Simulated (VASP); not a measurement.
# TaReSe4 (P-6m2) in VASP: further runs

Runs on TaReSe4. Level: PBEsol. Tasks: single point.

All numbers are computed with VASP 6.6.1; they aren't measurements. Logs are shortened: lines on timing, memory, paths and dates and some standing lists are left out, and cuts for length are marked.

## 1. The structure

Symmetry: P-6m2, No. 187, hexagonal system. Conventional cell: a = 3.454 Å, b = 3.454 Å, c = 12.922 Å, α = 90.00°, β = 90.00°, γ = 120.00°. Ta (site symmetry -6m2) is surrounded by 6 Se at 2.61 Å. Re (site symmetry -6m2) is surrounded by 6 Se at 2.54 Å. Around Se (site symmetry 3m) lie 3 Ta at 2.61 Å. Se (site symmetry 3m) is surrounded by 3 Re at 2.54 Å.

The cell comes from a database or a generator and needn't be the stable form of this composition.

## 2. Single point, PBEsol

Contents of INCAR:

```
SYSTEM = TaReSe4
  PREC = Accurate
  ENCUT = 520
  EDIFF = 1E-6
  ISMEAR = 0
  SIGMA = 0.1
  LREAL = .False.
  LASPH = .True.
  NELM = 80
  ALGO = Normal
  ISIF = 2
  LWAVE = .False.
  LCHARG = .False.
  GGA = PS
  NBANDS = 30
```

Contents of KPOINTS:

```
regular mesh
0
Gamma
  8 8 2
  0 0 0
```

Contents of POSCAR:

```
TaReSe4
1.0
    3.4539390000      0.0000000000      0.0000000000
   -1.7269690000      2.9911990000      0.0000000000
    0.0000000000      0.0000000000     12.9220120000
Ta Re Se
1 1 4
Direct
    0.0000000000      0.0000000000      0.0000000000
    0.3333333333      0.6666666667      0.5000000000
    0.3333333333      0.6666666667      0.1301690000
    0.0000000000      0.0000000000      0.3782320000
    0.0000000000      0.0000000000      0.6217680000
    0.3333333333      0.6666666667      0.8698310000
```

Potentials or basis: VASP PAW PBE potentials, release 64 (Ta_pv, Re, Se).

Started as:

```bash
$ cat potpaw_PBE.64/Ta_pv/POTCAR potpaw_PBE.64/Re/POTCAR potpaw_PBE.64/Se/POTCAR > POTCAR
$ mpirun -np 1 vasp_std > vasp.out
```

OUTCAR:

```text
SYSTEM = TaReSe4
   PREC = Accurate
   ENCUT = 520
   EDIFF = 1E-6
   ISMEAR = 0
   LREAL = .False.
   LASPH = .True.
   NELM = 80
   ISIF = 2
   GGA = PS

 ion  position               nearest neighbor table
   1  0.000  0.000  0.000-   3 2.61   6 2.61   3 2.61   6 2.61   3 2.61   6 2.61
   2  0.333  0.667  0.500-   4 2.54   5 2.54   4 2.54   5 2.54   4 2.54   5 2.54
   3  0.333  0.667  0.130-   1 2.61   1 2.61   1 2.61
   4  0.000  0.000  0.378-   2 2.54   2 2.54   2 2.54
   5  0.000  0.000  0.622-   2 2.54   2 2.54   2 2.54
   6  0.333  0.667  0.870-   1 2.61   1 2.61   1 2.61

  LATTYP: Found a hexagonal cell.
 ALAT       =     3.4539390000
 C/A-ratio  =     3.7412392054

  Lattice vectors:

 A1 = (   3.4539390000,   0.0000000000,   0.0000000000)
 A2 = (  -1.7269690000,   2.9911990000,   0.0000000000)
 A3 = (   0.0000000000,   0.0000000000,  12.9220120000)

Analysis of symmetry for initial positions (statically):
=====================================================================
 Subroutine PRICEL returns:
 Original cell was already a primitive cell.

 Routine SETGRP: Setting up the symmetry group for a
 hexagonal supercell.

 Subroutine GETGRP returns: Found 12 space group operations
 (whereof 12 operations were pure point group operations)
 out of a pool of 24 trial point group operations.

The static configuration has the point symmetry D_3h.

Analysis of symmetry for dynamics (positions and initial velocities):
=====================================================================
 Subroutine PRICEL returns:
 Original cell was already a primitive cell.

 Routine SETGRP: Setting up the symmetry group for a
 hexagonal supercell.

 Subroutine GETGRP returns: Found 12 space group operations
 (whereof 12 operations were pure point group operations)
 out of a pool of 24 trial point group operations.

The dynamic configuration has the point symmetry D_3h.

 Subroutine INISYM returns: Found 12 space group operations
 (whereof 12 operations are pure point group operations),
 and found     1 'primitive' translations

----------------------------------------------------------------------------------------

                                     Primitive cell

  volume of cell :     133.5027

  direct lattice vectors                    reciprocal lattice vectors
     3.453939000  0.000000000  0.000000000     0.289524511  0.167157001  0.000000000
    -1.726969000  2.991199000  0.000000000     0.000000000  0.334314099  0.000000000
     0.000000000  0.000000000 12.922012000     0.000000000  0.000000000  0.077387329

  length of vectors
     3.453939000  3.453938822 12.922012000     0.334314082  0.334314099  0.077387329

  position of ions in fractional coordinates (direct lattice)
     0.000000000  0.000000000  0.000000000
     0.333333333  0.666666667  0.500000000
     0.333333333  0.666666667  0.130169000
     0.000000000  0.000000000  0.378232000
     0.000000000  0.000000000  0.621768000
     0.333333333  0.666666667  0.869831000

  ion indices of the primitive-cell ions
   primitive index   ion index
                 1           1
                 2           2
                 3           3
                 4           4
                 5           5
                 6           6

----------------------------------------------------------------------------------------

 KPOINTS: regular mesh

Automatic generation of k-mesh.
 Grid dimensions read from file:
 generate k-points for:    8    8    2

 Generating k-lattice:

  Cartesian coordinates                     Fractional coordinates (reciprocal lattice)
     0.036190564  0.020894625  0.000000000     0.125000000 -0.000000000  0.000000000
     0.000000000  0.041789262  0.000000000     0.000000000  0.125000000  0.000000000
     0.000000000  0.000000000  0.038693665     0.000000000  0.000000000  0.500000000

  Length of vectors
     0.041789260  0.041789262  0.038693665

  Shift w.r.t. Gamma in fractional coordinates (k-lattice)
     0.000000000  0.000000000  0.000000000

 Subroutine IBZKPT returns following result:
 ===========================================

 Found     20 irreducible k-points:

 Following reciprocal coordinates:
            Coordinates               Weight
  0.000000  0.000000  0.000000      1.000000
  0.125000 -0.000000  0.000000      6.000000
  0.250000 -0.000000  0.000000      6.000000
  0.375000  0.000000  0.000000      6.000000
  0.500000 -0.000000  0.000000      3.000000
  0.125000  0.125000  0.000000      6.000000
[... 12 lines left out ...]
  0.250000  0.250000  0.500000      6.000000
  0.375000  0.250000  0.500000      6.000000
   k-points           NKPTS =     20   k-points in BZ     NKDIM =     20   number of bands    NBANDS=     30
   number of dos      NEDOS =    301   number of ions     NIONS =      6
   total plane-waves  NPLWV =  75264
   dimension x,y,z NGX =    28 NGY =   28 NGZ =   96
   dimension x,y,z NGXF=    56 NGYF=   56 NGZF=  192
   ions per type =               1   1   4
   NGX,Y,Z   is equivalent  to a cutoff of  13.48, 13.48, 12.35 a.u.
   NGXF,Y,Z  is equivalent  to a cutoff of  26.95, 26.95, 24.70 a.u.
 SYSTEM =  TaReSe4
   PREC   = accura    normal or accurate (medium, high low for compatibility)
   ISTART =      0    job   : 0-new  1-cont  2-samecut
   ICHARG =      2    charge: 1-file 2-atom 10-const
   ISPIN  =      1    spin polarized calculation?
   LNONCOLLINEAR =      F non collinear calculations
   LSORBIT =      F    spin-orbit coupling
   LASPH  =      T    aspherical Exc in radial PAW
   ENCUT  =  520.0 eV  38.22 Ry    6.18 a.u.   6.42  6.42 24.03*2*pi/ulx,y,z
   NELM   =     80;   NELMIN=  2; NELMDL= -5     # of ELM steps
   EDIFF  = 0.1E-05   stopping-criterion for ELM
   LREAL  =      F    real-space projection
   EDIFFG = 0.1E-04   stopping-criterion for IOM
   NSW    =      0    number of steps for IOM
   IBRION =     -1    ionic relax: 0-MD 1-quasi-New 2-CG
   NFREE  =      0    steps in history (QN), initial steepest desc. (CG)
   ISIF   =      2    stress and relaxation
   ISYM   =      2    0-nonsym 1-usesym 2-fastsym
   POTIM  = 0.5000    time-step for ionic-motion
   TEBEG  =    0.0;   TEEND  =   0.0 temperature during run
   PSTRESS=    0.0 pullay stress
   NELECT =      42.0000    total number of electrons
   NUPDOWN=      -1.0000    fix difference up-down
   EMIN   =  10.00;   EMAX   =-10.00  energy-range for DOS
   EFERMI =   0.00;   METHOD = LEGACY
   ISMEAR =     0;   SIGMA  =   0.10  broadening in eV -4-tet -1-fermi 0-gaus
   EFERMI_NEDOS =   21; number of points for ismear=-14 and -15
   IALGO  =     38    algorithm
   IMIX   =      4    mixing-type and parameters
     AMIX     =   0.40;   BMIX     =  1.00
     AMIX_MAG =   1.60;   BMIX_MAG =  1.00
  volume/ion in A,a.u.               =      22.25       150.15
  Fermi-wavevector in a.u.,A,eV,Ry     =   1.113426  2.104069 16.867370  1.239717
  Thomas-Fermi vector in A             =   2.250010
   LORBIT       =      0    0 simple, 1 ext, 2 COOP (PROOUT), +10 PAW based schemes
   GGA     = PS    functional components
   LHFCALC =     F    Hartree Fock is set to
   AEXX    =    0.0000 exact exchange contribution
   IVDW    =     0    specifies the selected vdW correction
   LEPSILON=     F    determine dielectric tensor
   LRPA    =     F    only Hartree local field effects (RPA)
 non-spin polarized calculation
 Gauss-broadening in eV      SIGMA  =   0.10
  energy-cutoff  :      520.00
  volume of cell :      133.50
 maximum number of plane-waves:      3630
 NGX is ok and might be reduce to    28
   NGX = 13   NGY = 13   NGZ = 49

 number of electron      41.9999998 magnetization

 Free energy of the ion-electron system (eV)
  ---------------------------------------------------
  ext. energy  EPLUGINS =         0.00000000
  ---------------------------------------------------
  free energy    TOTEN  =       -44.18839703 eV

  energy without entropy =      -44.16403133  energy(sigma->0) =      -44.17621418

 E-fermi :   4.4307     XC(G=0): -10.3432

 val. band max:        4.3868943837   @ k =   0.3750   0.1250   0.5000
 cond. band min:       4.4579413658   @ k =   0.1250   0.1250   0.0000
 fundamental gap:      0.0710469821
 Fermi energy:         4.4307003266

 k-point     1 :       0.0000    0.0000    0.0000
  band No.  band energies     occupation
      1     -30.1125      2.00000
      2     -30.0393      2.00000
      3     -30.0393      2.00000
      4     -11.3366      2.00000
      5      -9.9341      2.00000
      6      -9.6768      2.00000
[... 22 lines left out ...]
     29       7.6633      0.00000
     30       7.6633      0.00000

 k-point     2 :       0.1250   -0.0000    0.0000
  band No.  band energies     occupation
      1     -30.1065      2.00000
      2     -30.0695      2.00000
      3     -30.0463      2.00000
      4     -11.1514      2.00000
      5      -9.8445      2.00000
      6      -9.4847      2.00000
[... 22 lines left out ...]
     29       7.9711      0.00000
     30       8.6555      0.00000

 k-point     3 :       0.2500   -0.0000    0.0000
  band No.  band energies     occupation
      1     -30.1415      2.00000
      2     -30.0921      2.00000
      3     -30.0631      2.00000
      4     -10.6599      2.00000
      5      -9.6111      2.00000
      6      -8.9780      2.00000
[... 22 lines left out ...]
     29       8.6534      0.00000
     30       9.6676      0.00000

 k-point     4 :       0.3750    0.0000    0.0000
  band No.  band energies     occupation
      1     -30.2123      2.00000
      2     -30.0799      2.00000
      3     -30.0777      2.00000
      4     -10.0794      2.00000
      5      -9.3471      2.00000
      6      -8.3849      2.00000
[... 484 lines left out ...]
     29       8.5749      0.00000
     30       8.9876      0.00000

 k-point    19 :       0.2500    0.2500    0.5000
  band No.  band energies     occupation
      1     -30.2043      2.00000
      2     -30.1247      2.00000
      3     -30.0717      2.00000
      4      -9.8242      2.00000
      5      -9.2220      2.00000
      6      -8.1218      2.00000
[... 22 lines left out ...]
     29       9.1039      0.00000
     30       9.4894      0.00000

 k-point    20 :       0.3750    0.2500    0.5000
  band No.  band energies     occupation
      1     -30.2069      2.00000
      2     -30.1478      2.00000
      3     -30.0674      2.00000
      4      -9.6240      2.00000
      5      -9.1283      2.00000
      6      -7.9190      2.00000
[... 22 lines left out ...]
     29       8.7954      0.00000
     30       9.6143      0.00000

------------------------ aborting loop because EDIFF is reached ----------------------------------------

  FORCE on cell =-STRESS in cart. coord.  units (eV):
  Direction    XX          YY          ZZ          XY          YZ          ZX
  --------------------------------------------------------------------------------------
  -------------------------------------------------------------------------------------
  Total       -3.9932148     -3.9932150     -3.8734200     -0.0000007     -0.0000000      0.0000000
  in kB      -47.9229060    -47.9229087    -46.4852390     -0.0000080     -0.0000000      0.0000000
  external PRESSURE =     -47.4436846 kB  Pullay stress =       0.0000000 kB

 VOLUME and BASIS-vectors are now :
 -----------------------------------------------------------------------------
  energy-cutoff  :      520.00
  volume of cell :      133.50
      direct lattice vectors                 reciprocal lattice vectors
     3.453939000  0.000000000  0.000000000     0.289524511  0.167157001  0.000000000
    -1.726969000  2.991199000  0.000000000     0.000000000  0.334314099  0.000000000
     0.000000000  0.000000000 12.922012000     0.000000000  0.000000000  0.077387329

 POSITION                                       TOTAL-FORCE (eV/Angst)
 -----------------------------------------------------------------------------------
      0.00000      0.00000      0.00000         0.000000      0.000000      0.000000
      0.00000      1.99413      6.46101        -0.000000      0.000000      0.000000
      0.00000      1.99413      1.68205        -0.000000     -0.000000     -0.339276
      0.00000      0.00000      4.88752        -0.000000      0.000000      0.552868
      0.00000      0.00000      8.03449        -0.000000      0.000000     -0.552868
      0.00000      1.99413     11.23997         0.000000     -0.000000      0.339276
 -----------------------------------------------------------------------------------
    total drift:                               -0.000002      0.000000     -0.000000

  FREE ENERGIE OF THE ION-ELECTRON SYSTEM (eV)
  ---------------------------------------------------
  free  energy   TOTEN  =       -44.1883970276 eV

  energy  without entropy=      -44.1640313318  energy(sigma->0) =      -44.17621418
```

Run time: 84 s. Hardware: 1 thread of Intel Xeon 6975P-C (Granite Rapids), shared host; peak memory 0.3 GiB.

What came out:

```yaml
Free_energy: -44.1884 eV
Pressure: -4.7 GPa
Largest_force: 0.553 eV/Å
Band_gap_on_the_k_mesh: none (metal or under the smearing width)
```

Forces in eV/Å, atoms in the order of the input:
```
Ta   0.000  0.000  0.000
Re   0.000  0.000  0.000
Se   0.000  0.000 -0.339
Se   0.000  0.000  0.553
Se   0.000  0.000 -0.553
Se   0.000  0.000  0.339
```

Levels at points of the mesh, in eV from the Fermi level:
```tsv
k point	band 17	band 18	band 19	band 20	band 21	band 22	band 23	band 24	band 25	band 26
(0.00, 0.00, 0.00)	-1.35	-0.88	-0.88	-0.79	0.67	1.15	1.15	1.51	1.51	3.15
(0.50, 0.00, 0.00)	-2.52	-2.24	-1.77	-0.97	-0.45	-0.06	0.23	2.10	2.61	2.87
(0.00, 0.00, 0.50)	-1.91	-0.88	-0.88	-0.83	0.83	1.15	1.15	1.52	1.52	3.15
(0.50, 0.00, 0.50)	-2.49	-2.24	-1.79	-0.97	-0.43	-0.06	0.23	2.13	2.63	3.13
```

Caveat: the PAW data sets were made with another functional, which shifts forces and pressure a little; this functional lacks dispersion, which binds the layers, so the pressure and a relaxed spacing across them are unreliable. The run has no spin-orbit coupling, so splittings on Re, Ta are missing.

(Continued in part 2 of 2.)
